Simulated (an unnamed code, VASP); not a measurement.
# YbP in two plane-wave programs

Aim: how closely do two programs agree when they are given the same cell, functional and k mesh? The cell is taken from a series of runs on this material, whose earlier steps may have relaxed or scaled it; both programs get it as it stands.

Program: the unnamed code. Level of theory: plane waves, with VASP 6.6.1 beside it; single point at PBE, DFT+U. Results are calculated unless marked as measured.

## (1) Starting point

Symmetry: Fm-3m, No. 225, cubic system. Conventional cell: a = 5.551 Å, b = 5.551 Å, c = 5.551 Å, α = 90.00°, β = 90.00°, γ = 90.00°. Yb has 6 P at 2.78 Å nearest. Nearest to P lie 6 Yb at 2.78 Å. Farther neighbours are not listed.

## (2) the unnamed code: single point, PBE, DFT+U

The unnamed code runs on its default PAW (the set named soft_2) files.

With cell and atoms fixed, the geometry can't cause a difference; cores, projectors, grids and the points listed under the comparison can.

Input file input.yaml:

```yaml
crystal:
  lattice:
    - [0.0, 2.77575, 2.77575]
    - [2.77575, 0.0, 2.77575]
    - [2.77575, 2.77575, 0.0]
  atoms:
    - { symbol: Yb, position: [0.5, 0.5, 0.5], spin: 1.0 }
    - { symbol: P, position: [0.0, 0.0, 0.0] }
magnetization:
  spin_polarized: true
kpoints:
  mp_grid: { grid: [12, 12, 12] }
hamiltonian:
  xc: pbe
  hubbard: { sites: [{ species: Yb, l: f, u_eff: 6.12 }] }
scf:
  occupations: { method: fermi_dirac, width: 0.1 }
output:
  eigenvalues: true
```

On the command line:

```bash
> dft run input.yaml --threads 2 --pin off --max-ram 5120MiB --backend cpu --events-out ev --progress --plain --runs-dir out
```

Numbers of over 12 decimals in the logs are rounded to 6 here.

What it wrote:

```text
Yb: projections on atomic orbitals take those of the free atom [Kr 4d10] 4f14 5s2 5p6 5d0 6s2, of charge +0.00 (hamiltonian.pseudopotentials.projection_atoms); the dataset's partial waves leave at most 1.5e-4 of an orbital's norm unspanned inside its sphere
P: projections on atomic orbitals take those of the free atom [Ne] 3s2 3p3, of charge +0.00 (hamiltonian.pseudopotentials.projection_atoms); the dataset's partial waves leave at most 1.0e-7 of an orbital's norm unspanned inside its sphere
Engine: dft, aarch64-unknown-linux-gnu
Pseudopotentials: kind: paw
Pseudopotential: Yb, paw, valence charge 24, recommended cutoff 420 eV (normal), Yb.paw
Pseudopotential: P, paw, valence charge 5, recommended cutoff 420 eV (normal), P.paw
Functional definition: PBE
  parameter kappa = 0.804
  parameter beta = 0.066725
  exchange = pbe_x(kappa = kappa, mu = beta*pi^2/3)
  correlation = pbe_c(beta = beta)
Crystal: 2 atoms, lattice volume = 42.773 Å³
Basis set: ecut = 420 eV, 869 PW (Γ)
Bands: 21, of which v1, the nominal top of the filled ones, is band 15 counted from 1 (14 counted from 0)
Symmetry: 48 space group operations
Space group: Fm-3m (ITA 225), of the structure as read, at distance tolerance 3.5e-5 Å
Magnetic group: BNS 225.116 (UNI 1618), of the structure as read, at distance tolerance 3.5e-5 Å
k-points: 72 of 1728
Non-local potential: Yb, projectors of the file, l = 0: 3, l = 1: 2, l = 2: 2, l = 3: 3
Non-local potential: P, projectors of the file, l = 0: 2, l = 1: 2, l = 2: 2
PAW form: soft (Blöchl's): semilocal exchange-correlation on the pseudo side does not see the compensation charge
PAW one-centre angular grid: Yb, 590 points (default); XC on 64 Gauss nodes
PAW one-centre angular grid: P, 110 points (default); XC on 64 Gauss nodes
Initial density: superposition of atomic densities (chi_scale 0.1, normalization cell)
Initial wavefunctions: pseudopotential atomic-orbital guess
Functional: x = pbe(κ = 0.804, μ = 0.219515), c = pbe(β = 0.066725)
iter 1 solved again at ethr=2.44e-3 eV; its pass at ethr=3.10e-3 eV (dr2=7.09e-1 eV) is discarded
SCF iter   1: F=—  HF=-14552.087837 eV  |F-HF|=—  |Δ(HF+E_count)|=         —  Δρ=5.33e-2 (↑5.33e-2 ↓4.80e-2)  dr2=5.16e0  dr2_m=3.37e-3  M=0.952 μB ∫|m|=0.952 μB  β_m=0.30  ethr=2.44e-3  ⟨swp⟩=1.1  Hψ=19326  notcnv=0
preconditioner: auto → Kerker (q_TF=auto, 2.557 Å⁻¹)  [metal: Δε(μ)=0.030 eV  Ē_g=12.742 eV  σ=0.100 eV  W_gap=0.07  n_scr=14 (ndim 8)  ℏωp=29.5 eV  f_vac=0.000  D(μ)=0.76/eV (n_scr^D=0)]
spin=Collinear: Kerker preconditioning applied to the charge; magnetization (m = ρ↑ − ρ↓) channel mixes plain (no charge-response kernel on spin).
SCF iter   2: F=—  HF=-14551.979167 eV  |F-HF|=—  |Δ(HF+E_count)|=   1.09e-1  Δρ=2.92e-2 (↑2.92e-2 ↓2.33e-2)  dr2=1.80e0  dr2_m=5.46e-3  M=0.922 μB ∫|m|=0.922 μB  β_m=0.37  ethr=2.44e-3  ⟨swp⟩=2.9  Hψ=6517  notcnv=0
SCF iter   3: F=—  HF=-14551.965375 eV  |F-HF|=—  |Δ(HF+E_count)|=   1.38e-2  Δρ=2.59e-2 (↑1.93e-2 ↓2.59e-2)  dr2=1.21e0  dr2_m=5.72e-3  M=0.993 μB ∫|m|=0.999 μB  β_m=0.42  ethr=2.44e-3  ⟨swp⟩=1.5  Hψ=4319  notcnv=0
SCF iter   4: F=—  HF=-14551.926994 eV  |F-HF|=—  |Δ(HF+E_count)|=   3.84e-2  Δρ=5.51e-3 (↑5.51e-3 ↓5.23e-3)  dr2=3.88e-2  dr2_m=1.51e-3  M=1.002 μB ∫|m|=1.019 μB  β_m=0.54  ethr=2.44e-3  ⟨swp⟩=2.7  Hψ=6578  notcnv=0
SCF iter   5: F=—  HF=-14551.958466 eV  |F-HF|=—  |Δ(HF+E_count)|=   3.15e-2  Δρ=2.76e-3 (↑2.76e-3 ↓2.75e-3)  dr2=1.44e-2  dr2_m=6.68e-5  M=0.984 μB ∫|m|=0.995 μB  β_m=0.77  ethr=1.34e-4  ⟨swp⟩=2.3  Hψ=7027  notcnv=0
SCF iter   6: F=—  HF=-14551.984324 eV  |F-HF|=—  |Δ(HF+E_count)|=   2.59e-2  Δρ=3.68e-3 (↑9.07e-4 ↓3.68e-3)  dr2=6.03e-3  dr2_m=1.35e-3  M=0.959 μB ∫|m|=0.967 μB  β_m=0.88  ethr=4.97e-5  ⟨swp⟩=2.0  Hψ=5588  notcnv=0
SCF iter   7: F=—  HF=-14552.001397 eV  |F-HF|=—  |Δ(HF+E_count)|=   1.71e-2  Δρ=4.29e-3 (↑6.46e-4 ↓4.29e-3)  dr2=7.99e-3  dr2_m=2.03e-3  M=0.937 μB ∫|m|=0.942 μB  β_m=0.93  ethr=2.08e-5  ⟨swp⟩=1.1  Hψ=4184  notcnv=0
SCF iter   8: F=—  HF=-14552.007846 eV  |F-HF|=—  |Δ(HF+E_count)|=   6.45e-3  Δρ=2.09e-3 (↑4.74e-4 ↓2.09e-3)  dr2=2.65e-3  dr2_m=4.76e-4  M=0.929 μB ∫|m|=0.933 μB  β_m=0.96  ethr=2.08e-5  ⟨swp⟩=2.0  Hψ=5154  notcnv=0
SCF iter   9: F=—  HF=-14552.010079 eV  |F-HF|=—  |Δ(HF+E_count)|=   2.23e-3  Δρ=5.47e-4 (↑7.99e-5 ↓5.47e-4)  dr2=1.37e-4  dr2_m=3.07e-5  M=0.926 μB ∫|m|=0.930 μB  β_m=0.98  ethr=9.15e-6  ⟨swp⟩=2.1  Hψ=5411  notcnv=0
[...]
the search's bands could not separate two orbital orders of the open f shells, so an SCF was run in each to a loose threshold (22 iterations in all; the second only if the first converged). The order that converged lower by more than 1 meV is used, otherwise the one that the bands rank lower
Symmetry: 12 space group operations
k-points: 189 of 1728
Initial density: handed on by an earlier stage of this run
[...]
preconditioner: auto → Kerker (q_TF=auto, 2.557 Å⁻¹)  [metal: Δε(μ)=0.026 eV  Ē_g=14.962 eV  σ=0.100 eV  W_gap=0.07  n_scr=14 (ndim 8)  ℏωp=29.5 eV  f_vac=0.000  D(μ)=0.38/eV (n_scr^D=0)]
spin=Collinear: Kerker preconditioning applied to the charge; magnetization (m = ρ↑ − ρ↓) channel mixes plain (no charge-response kernel on spin).
[...]
SCF iter  14: F=—  HF=-14552.086083 eV  |F-HF|=—  |Δ(HF+E_count)|=   3.70e-6  Δρ=3.39e-5 (↑1.67e-5 ↓3.39e-5)  dr2=3.23e-7  dr2_m=1.84e-7  M=0.738 μB ∫|m|=0.749 μB  β_m=0.85  ethr=1.34e-7  ⟨swp⟩=1.0  Hψ=7480  notcnv=0  defer=156
SCF iter  15: F=—  HF=-14552.086084 eV  |F-HF|=—  |Δ(HF+E_count)|=   1.22e-6  Δρ=2.13e-5 (↑3.25e-6 ↓2.13e-5)  dr2=2.11e-7  dr2_m=3.87e-8  M=0.739 μB ∫|m|=0.750 μB  β_m=0.92  ethr=1.11e-9  ⟨swp⟩=3.1  Hψ=17425  notcnv=0  defer=156
SCF iter  16: F=—  HF=-14552.086084 eV  |F-HF|=—  |Δ(HF+E_count)|=   1.72e-7  Δρ=1.08e-5 (↑3.04e-6 ↓1.08e-5)  dr2=3.58e-8  dr2_m=1.49e-8  M=0.739 μB ∫|m|=0.750 μB  β_m=0.96  ethr=3.45e-10  ⟨swp⟩=7.5  Hψ=40992  notcnv=0
SCF iter  17: F=—  HF=-14552.086084 eV  |F-HF|=—  |Δ(HF+E_count)|=   2.11e-7  Δρ=1.39e-5 (↑2.13e-6 ↓1.39e-5)  dr2=7.19e-8  dr2_m=1.86e-8  M=0.739 μB ∫|m|=0.750 μB  β_m=0.98  ethr=1.23e-10  ⟨swp⟩=4.9  Hψ=31214  notcnv=0
SCF iter  18: F=-14552.086084 eV  HF=-14552.086084 eV  |F-HF|=4.95e-10  |Δ(HF+E_count)|=   4.10e-8  Δρ=1.54e-6 (↑6.60e-7 ↓1.54e-6)  dr2=1.42e-9  dr2_m=1.35e-10  M=0.739 μB ∫|m|=0.750 μB  ethr=1.23e-10  ⟨swp⟩=4.8  Hψ=29092  notcnv=0
SCF 1 converged in 18 iterations: F = -14552.086084 eV  dr2 = 1.42e-9
  greatest PAW one-centre occupation: 0.997 electrons in one spin orbital (limit 2), on the Yb atom at site 0 (counted from 0), in its partial waves of l = 0
Initial density: read from a saved state, or passed on in memory by an earlier SCF of this step, an earlier step, the calling program or the single point that the run made first
Starting moments: Σ|m| = 1 μB on 1 of 2 sites; this step starts from the density that it was given
Initial wavefunctions: those read from a saved state, or passed on in memory by an earlier step or the calling program
iter 1 solved again at ethr=4.83e-12 eV; its pass at ethr=3.45e-6 eV (dr2=1.40e-9 eV) is discarded
SCF iter   1: F=—  HF=-14552.086084 eV  |F-HF|=—  |Δ(HF+E_count)|=         —  Δρ=1.54e-6 (↑6.59e-7 ↓1.54e-6)  dr2=1.41e-9  dr2_m=1.35e-10  M=0.739 μB ∫|m|=0.750 μB  ethr=4.83e-12  ⟨swp⟩=1.9  Hψ=51569  notcnv=0
preconditioner: auto → Kerker (q_TF=auto, 2.557 Å⁻¹)  [metal: Δε(μ)=0.009 eV  Ē_g=14.008 eV  σ=0.100 eV  W_gap=0.02  n_scr=14 (ndim 8)  ℏωp=29.5 eV  f_vac=0.000  D(μ)=2.18/eV (n_scr^D=14)]
spin=Collinear: Kerker preconditioning applied to the charge; magnetization (m = ρ↑ − ρ↓) channel mixes plain (no charge-response kernel on spin).
SCF iter   2: F=—  HF=-14552.086094 eV  |F-HF|=—  |Δ(HF+E_count)|=   9.84e-6  Δρ=4.84e-4 (↑1.09e-4 ↓4.84e-4)  dr2=1.51e-4  dr2_m=1.54e-5  M=0.743 μB ∫|m|=0.754 μB  ethr=3.45e-6  ⟨swp⟩=1.9  Hψ=36707  notcnv=0
SCF iter   3: F=—  HF=-14552.086084 eV  |F-HF|=—  |Δ(HF+E_count)|=   9.86e-6  Δρ=1.30e-5 (↑3.79e-6 ↓1.30e-5)  dr2=7.65e-8  dr2_m=2.33e-8  M=0.739 μB ∫|m|=0.750 μB  ethr=3.45e-10  ⟨swp⟩=2.9  Hψ=25789  notcnv=0
SCF iter   4: F=-14552.086084 eV  HF=-14552.086084 eV  |F-HF|=6.55e-11  |Δ(HF+E_count)|=   1.32e-8  Δρ=3.41e-7 (↑8.45e-8 ↓3.41e-7)  dr2=7.32e-11  dr2_m=8.97e-12  M=0.739 μB ∫|m|=0.750 μB  ethr=3.45e-10  ⟨swp⟩=1.0  Hψ=17388  notcnv=0
an SCF along what the orbitals of the run's state read of its open shells (or to have them read: on a GPU, or by another smearing), with 36 of the crystal's symmetry operations given up (189 k-points in place of 72), reached no lower state that the run goes on to. This is no proof of a minimum
SCF converged after 61 iterations (43 of them in the search for the orbital order of the open f shells)
Magnetization: 0.7387 μB (14.8693 up, 14.1307 down)
Absolute magnetization: 0.7475 μB (∫|ρ↑−ρ↓|, with the PAW one-centre terms)
Spin contamination: 0.0362 ħ² per cell (⟨S²⟩ above its minimum at these occupations)
Per-site moments (μB) at R_I (Å): [(0.713605, 1.144997), (0.0079101, 1.144997)]
Free energy (F): -14552.086084 eV
Harris-Foulkes:  -14552.086084 eV  (|F-HF|=4.95e-10)
Internal energy: -14552.018067 eV  (E = F + TS)
E sigma→0 (E₀):  -14552.052076 eV
Entropy (-TS):   -0.068018 eV (-34.009 meV/atom)
Fermi energy:    11.513750 eV
--- Per-component energies (eV) ---
  E_band       = -2.004898
  E_kinetic    = 439.345266
  E_local      = -6165.961324  (includes V_loc(G=0)·N_el)
  E_nonlocal   = 548.122023
  E_hartree    = 2674.049926
  E_xc         = -232.527867
  E_vxc        = -274.238555  (∫ρ·V_xc dr)
  E_hubbard    = 0.715849  (on-site DFT+U / exact-exchange correction)
  E_vhub       = -39.206789  (the Hubbard potential's part of the band-sum identity)
  E_paw        = -7902.920589  (= ΣΔE_a)
  E_vpaw       = 141.831498  (= ΣTr[D̂ρ^β])
  E_aug_tail   = 0.000006  (compensation charges beyond the density's cutoff)
  E_ewald      = -3912.841356
  E_smearing   = -0.068018  (= −TS)
  E_closure    = -0.000000  (closes the sum)
  Σ components = -14552.086084   (vs F -14552.086084, Δ=0.00e0)
--- Band table (eV; the first three rows and the last of 378) ---
  k-point 0 ↑: bands = [... 11 lower, 6.6992, 12.6835, 12.7279, 12.7279, 14.0672, 14.1179, 14.1179, 14.9583, ... 2 higher]
  k-point 1 ↑: bands = [... 11 lower, 6.6995, 12.0321, 12.2878, 12.3264, 14.2580, 14.2926, 14.3679, 15.4370, ... 2 higher]
  k-point 2 ↑: bands = [... 11 lower, 6.7009, 10.8326, 11.6023, 11.6385, 14.5950, 14.6708, 14.6884, 16.5026, ... 2 higher]
  k-point 188 ↓: bands = [... 11 lower, 8.6465, 9.7820, 10.3092, 11.5958, 15.5610, 15.7800, 17.4406, 18.4073, ... 2 higher]
Occupation matrices written to <dir>
```

Run time: 4.2 min. Hardware: 2 threads of Arm Neoverse N1, shared host; peak memory 1.1 GiB.

The column dr2 measures how far the density is from self-consistency, as an energy; F and HF (Harris–Foulkes) agree once it is small.

(Continued in part 2 of 2.)

[Lines on the potential files, build, host, timing and source positions are cut from VASP's logs without a mark.]

[Logs are printed without paths, hosts, clocks, repeated set-up lines and the standing remarks that a program may print on its own settings, such as how far it seeks lower states.]

[Hosts, paths, dates, database ids (printed as entryN), source tags and the programs' standing remarks are cut or masked in the printed files.]
